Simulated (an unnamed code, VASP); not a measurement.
## Al2CoO4: VASP beside the unnamed code

Aim: how closely do two programs agree when they are given the same cell, functional and k mesh? Of the first pair: The cell is taken from a series of runs on this material, whose earlier steps may have relaxed, scaled, displaced or heated it; both programs get it as it stands.

Calculated with the unnamed code; plane waves, with VASP 6.6.1 beside it; PBEsol, PBE and PBEsol, DFT+U.

### Step 1. The starting structure

Symmetry: Fd-3m, No. 227, cubic system. Conventional cell: a = 8.080 Å, b = 8.080 Å, c = 8.080 Å, α = 90.00°, β = 90.00°, γ = 90.00°. Nearest to Al lie 6 O at 1.91 Å. Nearest to Co lie 4 O at 1.95 Å. Nearest to O lie 3 Al at 1.91 Å and 1 Co at 1.95 Å. Farther neighbours and most contacts between anions are not listed.

Coordinates:

```cif
data_structure
_symmetry_space_group_name_H-M 'Fd-3m:1'
_symmetry_Int_Tables_number 227
_cell_length_a 8.0804
_cell_length_b 8.0804
_cell_length_c 8.0804
_cell_angle_alpha 90.000
_cell_angle_beta 90.000
_cell_angle_gamma 90.000
_cell_volume 527.59
loop_
_atom_site_label
_atom_site_type_symbol
_atom_site_symmetry_multiplicity
_atom_site_Wyckoff_symbol
_atom_site_fract_x
_atom_site_fract_y
_atom_site_fract_z
_atom_site_occupancy
Al1 Al 16 c 0.37500 0.12500 0.37500 1
Co1 Co 8 b 0.00000 0.00000 0.50000 1
O1 O 32 e 0.11053 0.88947 0.11053 1
```

### Step 2. The unnamed code: relaxation of cell and atoms, PBEsol

The unnamed code runs on its default PAW (the set named soft_2) files.

The relaxed volume is the usual yardstick between codes: in a stiff, nearly cubic crystal its relative difference is about their pressure difference at one cell divided by the bulk modulus.

Contents of input.yaml:

```yaml
crystal:
  lattice:
    - [0.0, 4.0402036295, 4.0402036295]
    - [4.0402036295, 0.0, 4.0402036295]
    - [4.0402036295, 4.0402036295, 0.0]
  atoms:
    - { symbol: Al, position: [0.625, 0.125, 0.625] }
    - { symbol: Al, position: [0.125, 0.625, 0.625] }
    - { symbol: Al, position: [0.625, 0.625, 0.125] }
    - { symbol: Al, position: [0.625, 0.625, 0.625] }
    - { symbol: Co, position: [0.0, 0.0, 0.0], spin: 3.0 }
    - { symbol: Co, position: [0.25, 0.25, 0.25], spin: -3.0 }
    - { symbol: O, position: [0.38947184, 0.83158449, 0.38947184] }
    - { symbol: O, position: [0.86052816, 0.86052816, 0.86052816] }
    - { symbol: O, position: [0.38947184, 0.38947184, 0.83158449] }
    - { symbol: O, position: [0.83158449, 0.38947184, 0.38947184] }
    - { symbol: O, position: [0.41841551, 0.86052816, 0.86052816] }
    - { symbol: O, position: [0.86052816, 0.86052816, 0.41841551] }
    - { symbol: O, position: [0.38947184, 0.38947184, 0.38947184] }
    - { symbol: O, position: [0.86052816, 0.41841551, 0.86052816] }
kpoints:
  mp_grid: { grid: [4, 4, 4] }
hamiltonian:
  xc: pbesol
scf:
  occupations: { method: gaussian, width: 0.02 }
output:
  forces: true
  stress: true
  eigenvalues: true
  populations: true
magnetization:
  spin_polarized: true
relax:
  adjacent_minimum: "off"
  f_tol: 0.005
  max_steps: 60
  cell: { stress_tol: 0.03 }
```

On the command line:

```
$ dft run input.yaml --threads 8 --pin off --max-ram 16384MiB --backend cpu --events-out ev --progress --plain --runs-dir out
```

Numbers of over 12 decimals in the logs are rounded to 6 here.

The program printed:

```text
Engine: dft, aarch64-unknown-linux-gnu
Pseudopotentials: kind: paw
Pseudopotential: Al, paw, valence charge 3, recommended cutoff 420 eV (normal), Al.paw
Pseudopotential: Co, paw, valence charge 17, recommended cutoff 420 eV (normal), Co.paw
Pseudopotential: O, paw, valence charge 6, recommended cutoff 420 eV (normal), O.paw
Functional definition: PBEsol
  exchange = pbesol_x
  correlation = pbesol_c
Crystal: 14 atoms, lattice volume = 131.898 Å³
Basis set: ecut = 420 eV, 2637 PW (Γ), exchange–correlation on 80×80×80 points (8 copies of the dense FFT grid, shifted against one another)
Bands: 64, of which v1, the nominal top of the filled ones, is band 47 counted from 1 (46 counted from 0)
Symmetry: 24 space group operations
Space group: F-43m (ITA 216), of the structure as read, at distance tolerance 5.1e-5 Å
Magnetic group: BNS 227.130 (UNI 1632), of the structure as read, at distance tolerance 5.1e-5 Å
k-points: 8 of 64 (time reversal used)
Non-local potential: Al, projectors of the file, l = 0: 2, l = 1: 2, l = 2: 1
Non-local potential: Co, projectors of the file, l = 0: 3, l = 1: 2, l = 2: 3, l = 3: 1
Non-local potential: O, projectors of the file, l = 0: 2, l = 1: 2, l = 2: 1
PAW form: soft (Blöchl's): semilocal exchange-correlation on the pseudo side does not see the compensation charge
PAW frozen core: Al, regenerated for the run's functional, and the local potential with it (the file was generated under x = pbe(κ = 0.804, μ = 0.219515), c = pbe(β = 0.066725))
PAW frozen core: Co, regenerated for the run's functional, and the local potential with it (the file was generated under x = pbe(κ = 0.804, μ = 0.219515), c = pbe(β = 0.066725))
PAW frozen core: O, regenerated for the run's functional, and the local potential with it (the file was generated under x = pbe(κ = 0.804, μ = 0.219515), c = pbe(β = 0.066725))
PAW one-centre angular grid: Al, 110 points (default); XC on 64 Gauss nodes
PAW one-centre angular grid: Co, 590 points (default); XC on 64 Gauss nodes
PAW one-centre angular grid: O, 110 points (default); XC on 64 Gauss nodes
Initial density: superposition of atomic densities (chi_scale 0.1, normalization cell, long waves kept (reshape's long-wave potential 0.23 eV rms))
Starting moments: Σ|m| = 6 μB on 2 of 14 sites
Starting magnetic order: antiferromagnet; an inversion exchanges its spin sublattices: spin-degenerate at every k-point
Initial wavefunctions: pseudopotential atomic-orbital guess
Functional: x = pbesol(κ = 0.804, μ = 0.123457), c = pbesol(β = 0.046)
SCF iter   1: F=—  HF=-16788.008647 eV  |F-HF|=—  |Δ(HF+E_count)|=         —  Δρ=1.05e-1 (↑1.05e-1 ↓1.05e-1)  dr2=4.20e1  dr2_m=1.21e0  M=0.000 μB ∫|m|=5.900 μB  β_m=0.30  ethr=3.10e-3  ⟨swp⟩=6.1  Hψ=4050  notcnv=0  defer=36
Mixer restart at iter 1: flushing history
preconditioner: auto → Resta (q_TF=auto, 2.579 Å⁻¹)  ε∞=4.7  [insulator: Δε(μ)=0.236 eV  Ē_g=14.793 eV  σ=0.020 eV  W_gap=1.00  n_scr=26 (ndim 8)  ℏωp=28.6 eV  f_vac=0.000  D(μ)=0.00/eV (n_scr^D=0)  ε∞_Penn≈4.7]
spin=Collinear: Resta preconditioning applied to the charge; magnetization (m = ρ↑ − ρ↓) channel mixes plain (no charge-response kernel on spin).
SCF iter   2: F=—  HF=-16784.963850 eV  |F-HF|=—  |Δ(HF+E_count)|=    3.04e0  Δρ=4.02e-2 (↑4.02e-2 ↓4.02e-2)  dr2=7.31e0  dr2_m=3.66e-1  M=0.000 μB ∫|m|=5.911 μB  β_m=0.37  ethr=3.10e-3  ⟨swp⟩=3.0  Hψ=2104  notcnv=0  defer=196
SCF iter   3: F=—  HF=-16784.113594 eV  |F-HF|=—  |Δ(HF+E_count)|=   8.50e-1  Δρ=2.07e-2 (↑2.07e-2 ↓2.07e-2)  dr2=1.54e0  dr2_m=1.07e-1  M=0.000 μB ∫|m|=5.897 μB  β_m=0.53  ethr=3.10e-3  ⟨swp⟩=2.1  Hψ=1649  notcnv=0  defer=198
SCF iter   4: F=—  HF=-16783.894837 eV  |F-HF|=—  |Δ(HF+E_count)|=   2.19e-1  Δρ=8.49e-3 (↑8.49e-3 ↓8.49e-3)  dr2=1.65e-1  dr2_m=1.55e-3  M=0.000 μB ∫|m|=5.894 μB  β_m=0.65  ethr=1.64e-3  ⟨swp⟩=3.0  Hψ=1950  notcnv=0  defer=198
SCF iter   5: F=—  HF=-16783.942451 eV  |F-HF|=—  |Δ(HF+E_count)|=         —  Δρ=4.85e-3 (↑4.85e-3 ↓4.85e-3)  dr2=6.58e-2  dr2_m=2.07e-3  M=0.000 μB ∫|m|=5.895 μB  β_m=0.65  ethr=1.76e-4  ⟨swp⟩=2.1  Hψ=2016  notcnv=0  defer=198
Mixer restart at iter 5: flushing history
SCF iter   6: F=—  HF=-16783.947647 eV  |F-HF|=—  |Δ(HF+E_count)|=   5.20e-3  Δρ=1.98e-3 (↑1.98e-3 ↓1.98e-3)  dr2=7.58e-3  dr2_m=7.00e-4  M=0.000 μB ∫|m|=5.899 μB  β_m=0.61  ethr=7.00e-5  ⟨swp⟩=3.0  Hψ=1898  notcnv=0  defer=198
SCF iter   7: F=—  HF=-16783.942543 eV  |F-HF|=—  |Δ(HF+E_count)|=   5.10e-3  Δρ=1.45e-3 (↑1.45e-3 ↓1.45e-3)  dr2=6.94e-3  dr2_m=1.75e-4  M=0.000 μB ∫|m|=5.896 μB  β_m=0.61  ethr=8.06e-6  ⟨swp⟩=2.1  Hψ=2014  notcnv=0  defer=198
SCF iter   8: F=—  HF=-16783.941874 eV  |F-HF|=—  |Δ(HF+E_count)|=   6.69e-4  Δρ=3.43e-4 (↑3.43e-4 ↓3.43e-4)  dr2=3.65e-4  dr2_m=7.15e-6  M=0.000 μB ∫|m|=5.897 μB  β_m=0.69  ethr=7.38e-6  ⟨swp⟩=2.0  Hψ=1192  notcnv=0  defer=198
[...]
SCF iter   5: F=—  HF=-16783.951421 eV  |F-HF|=—  |Δ(HF+E_count)|=  2.62e-10  Δρ=4.13e-7 (↑4.08e-7 ↓4.13e-7)  dr2=5.93e-10  dr2_m=5.98e-11  M=0.000 μB ∫|m|=5.899 μB  β_m=0.67  ethr=1.00e-12  ⟨swp⟩=2.0  Hψ=1776  notcnv=0
SCF iter   6: F=—  HF=-16783.951421 eV  |F-HF|=—  |Δ(HF+E_count)|=  2.55e-11  Δρ=1.03e-7 (↑1.03e-7 ↓1.02e-7)  dr2=2.74e-11  dr2_m=4.83e-12  M=0.000 μB ∫|m|=5.899 μB  β_m=0.83  ethr=1.00e-12  ⟨swp⟩=2.5  Hψ=1428  notcnv=0
SCF iter   7: F=-16783.951421 eV  HF=-16783.951421 eV  |F-HF|=3.64e-12  |Δ(HF+E_count)|=  2.91e-11  Δρ=3.83e-8 (↑3.49e-8 ↓3.83e-8)  dr2=4.58e-12  dr2_m=5.36e-13  M=0.000 μB ∫|m|=5.899 μB  ethr=1.00e-12  ⟨swp⟩=3.4  Hψ=3296  notcnv=0
SCF 4 converged in 7 iterations: F = -16783.951421 eV  dr2 = 4.58e-12
relax step   4: F+E_penalty+E_count = -16783.95142113 eV  Δ(F+E_penalty+E_count) = -5.569e-8 eV  max|allowed force component| = 1.832e-4 eV/Å  Δτ_max = 0.0000 Å  P = +0.026 GPa  Ω = 132.055 Å³  stress off target by 2.56e-2 GPa  SCF on the basis re-selected at this cell (its energy is not comparable with the rows above)  (7 SCF iters)
basis re-selected at this cell: Δ(F+E_penalty+E_count) = -5.569e-8 eV, ΔP = +0.012 GPa vs the last step (what re-selecting the basis moved, of the pressure what is left beyond the Pulay correction that the steps carried, after the strain that the cell walked since its last selection, with what the two solves' SCF thresholds leave and, on support functions, any second-order correction that the steps lacked; it is no m [...]
SCF converged after 7 iterations
Magnetization: 0.0000 μB (47.0000 up, 47.0000 down)
Absolute magnetization: 5.8955 μB (∫|ρ↑−ρ↓|, with the PAW one-centre terms)
Spin contamination: 2.9565 ħ² per cell (⟨S²⟩ above its minimum at these occupations)
Per-site moments (μB) at R_I (Å): [(-1.111971714929371e-9, 0.790137), (-1.1119716710389416e-9, 0.790137), (-1.1119718069199153e-9, 0.790137), (-1.1119717142513028e-9, 0.790137), (2.305403, 0.801938), (-2.305404, 0.801938), (-0.070110, 0.790137), (0.070110, 0.790138), (-0.070110, 0.790137), (-0.070110, 0.790137), (0.070110, 0.790138), (0.070110, 0.790138), (-0.070110, 0.790137), (0.070110, 0.790138)]
Free energy (F): -16783.951421 eV
Harris-Foulkes:  -16783.951421 eV  (|F-HF|=3.64e-12)
Internal energy: -16783.951421 eV  (E = F + TS)
E sigma→0 (E₀):  -16783.951421 eV
Fermi energy:    10.759537 eV
--- Per-component energies (eV) ---
  E_band       = -696.119718
  E_kinetic    = 2415.270527
  E_local      = -10688.066871  (includes V_loc(G=0)·N_el)
  E_nonlocal   = 1357.535267
  E_hartree    = 4391.927276
  E_xc         = -1058.484986
  E_vxc        = -1277.232589  (∫ρ·V_xc dr)
  E_paw        = -6014.100324  (= ΣΔE_a)
  E_vpaw       = -1287.501123  (= ΣTr[D̂ρ^β])
  E_aug_tail   = 0.020324  (compensation charges beyond the density's cutoff)
  E_ewald      = -7188.788332
  E_core_change = 0.735698  (= ΣΔE_core)
  E_smearing   = -0.000000  (= −TS)
  E_closure    = 0.000000  (closes the sum)
  Σ components = -16783.951421   (vs F -16783.951421, Δ=0.00e0)
--- Forces (eV/Å), atoms counted from 1 ---
  atom   1  Al    -0.00000940     0.00000940    -0.00000940
  atom   2  Al     0.00000940    -0.00000940    -0.00000940
  atom   3  Al    -0.00000940    -0.00000940     0.00000940
  atom   4  Al     0.00000940     0.00000940     0.00000940
  atom   5  Co    -0.00000000     0.00000000     0.00000000
  atom   6  Co     0.00000000    -0.00000000    -0.00000000
  atom   7  O      0.00018323    -0.00018323     0.00018323
  atom   8  O      0.00018197     0.00018197     0.00018197
  atom   9  O      0.00018323     0.00018323    -0.00018323
  atom  10  O     -0.00018323     0.00018323     0.00018323
  atom  11  O      0.00018197    -0.00018197    -0.00018197
  atom  12  O     -0.00018197    -0.00018197     0.00018197
  atom  13  O     -0.00018323    -0.00018323    -0.00018323
  atom  14  O     -0.00018197     0.00018197    -0.00018197
  max |Σ_I F_I| component: 6.40e-18 eV/Å
--- Stress (GPa, compression-positive) ---
        0.025639      -0.000000      -0.000000
       -0.000000       0.025639       0.000000
       -0.000000      -0.000000       0.025639
  P = ⅓ Tr σ = 0.0256 GPa (0.256 kbar)
--- Band table (eV; the first three rows and the last of 16) ---
  k-point 0 ↑: bands = [... 43 lower, 9.1614, 9.1614, 10.0392, 10.0392, 11.6598, 11.6598, 11.6598, 12.6272, ... 13 higher]
  k-point 1 ↑: bands = [... 43 lower, 9.1404, 9.1404, 10.1052, 10.1052, 11.3977, 11.6600, 11.6600, 13.5512, ... 13 higher]
  k-point 2 ↑: bands = [... 43 lower, 9.0911, 9.0911, 10.1643, 10.1643, 11.1816, 11.6529, 11.6529, 14.9653, ... 13 higher]
  k-point 7 ↓: bands = [... 43 lower, 8.8987, 9.0972, 10.1068, 10.2706, 11.3239, 11.4389, 11.5667, 15.9186, ... 13 higher]
--- Relaxed structure (3 steps of the walk, 3 accepted, 1 SCFs on fresh bases) ---
  F+E_penalty+E_count = -16783.95142113 eV   max|allowed force component| = 1.832e-4 eV/Å   (the final SCF, on the basis selected at the relaxed cell)
  cell:  # Å, volume = 132.0549 Å³
    - [0, 4.041800, 4.041800]
    - [4.041800, 0, 4.041800]
    - [4.041800, 4.041800, 0]
  atoms:
    - { symbol: Al, position: [0.625000, 0.125000, 0.625000] }
    - { symbol: Al, position: [0.125000, 0.625000, 0.625000] }
    - { symbol: Al, position: [0.625000, 0.625000, 0.125000] }
    - { symbol: Al, position: [0.625000, 0.625000, 0.625000] }
    - { symbol: Co, position: [0, 0, 0] }
    - { symbol: Co, position: [0.25, 0.25, 0.25] }
    - { symbol: O, position: [0.388852, 0.833445, 0.388852] }
    - { symbol: O, position: [0.861148, 0.861148, 0.861148] }
    - { symbol: O, position: [0.388852, 0.388852, 0.833445] }
    - { symbol: O, position: [0.833445, 0.388852, 0.388852] }
    - { symbol: O, position: [0.416555, 0.861148, 0.861148] }
    - { symbol: O, position: [0.861148, 0.861148, 0.416555] }
    - { symbol: O, position: [0.388852, 0.388852, 0.388852] }
    - { symbol: O, position: [0.861148, 0.416555, 0.861148] }
--- Löwdin populations: 14 sites ---
  site symbol       q [e]    m [muB]
     0     Al      1.8117    -0.0000
     1     Al      1.8117    -0.0000
     2     Al      1.8117    -0.0000
     3     Al      1.8117    -0.0000
     4     Co     15.8068     2.5038
     5     Co     15.8068    -2.5038
     6      O      6.8099    -0.1028
     7      O      6.8099     0.1028
     8      O      6.8099    -0.1028
     9      O      6.8099    -0.1028
    10      O      6.8099     0.1028
    11      O      6.8099     0.1028
    12      O      6.8099    -0.1028
    13      O      6.8099     0.1028
  spilling = 0.007020 (of n_electrons = 94.000000)
```

Elapsed: 8.7 s, on 8 threads of Arm Neoverse V2, shared host; peak memory 0.69 GiB.

Reading the cycles: dr2 is the Hartree energy of the density residual (eV), the measure of convergence; HF is the Harris–Foulkes estimate of the energy, which meets the free energy F at convergence.

(Part 1 of 3 ends here.)

[Lines on the potential files, build, host, timing and source positions are cut from VASP's logs without a mark.]

[Logs are printed without paths, hosts, clocks, repeated set-up lines and the standing remarks that a program may print on its own settings, such as how far it seeks lower states.]

[Hosts, paths, dates, database ids (printed as entryN), source tags and the programs' standing remarks are cut or masked in the printed files.]

[VASP runs that did not converge can be left out without a line of their own.]
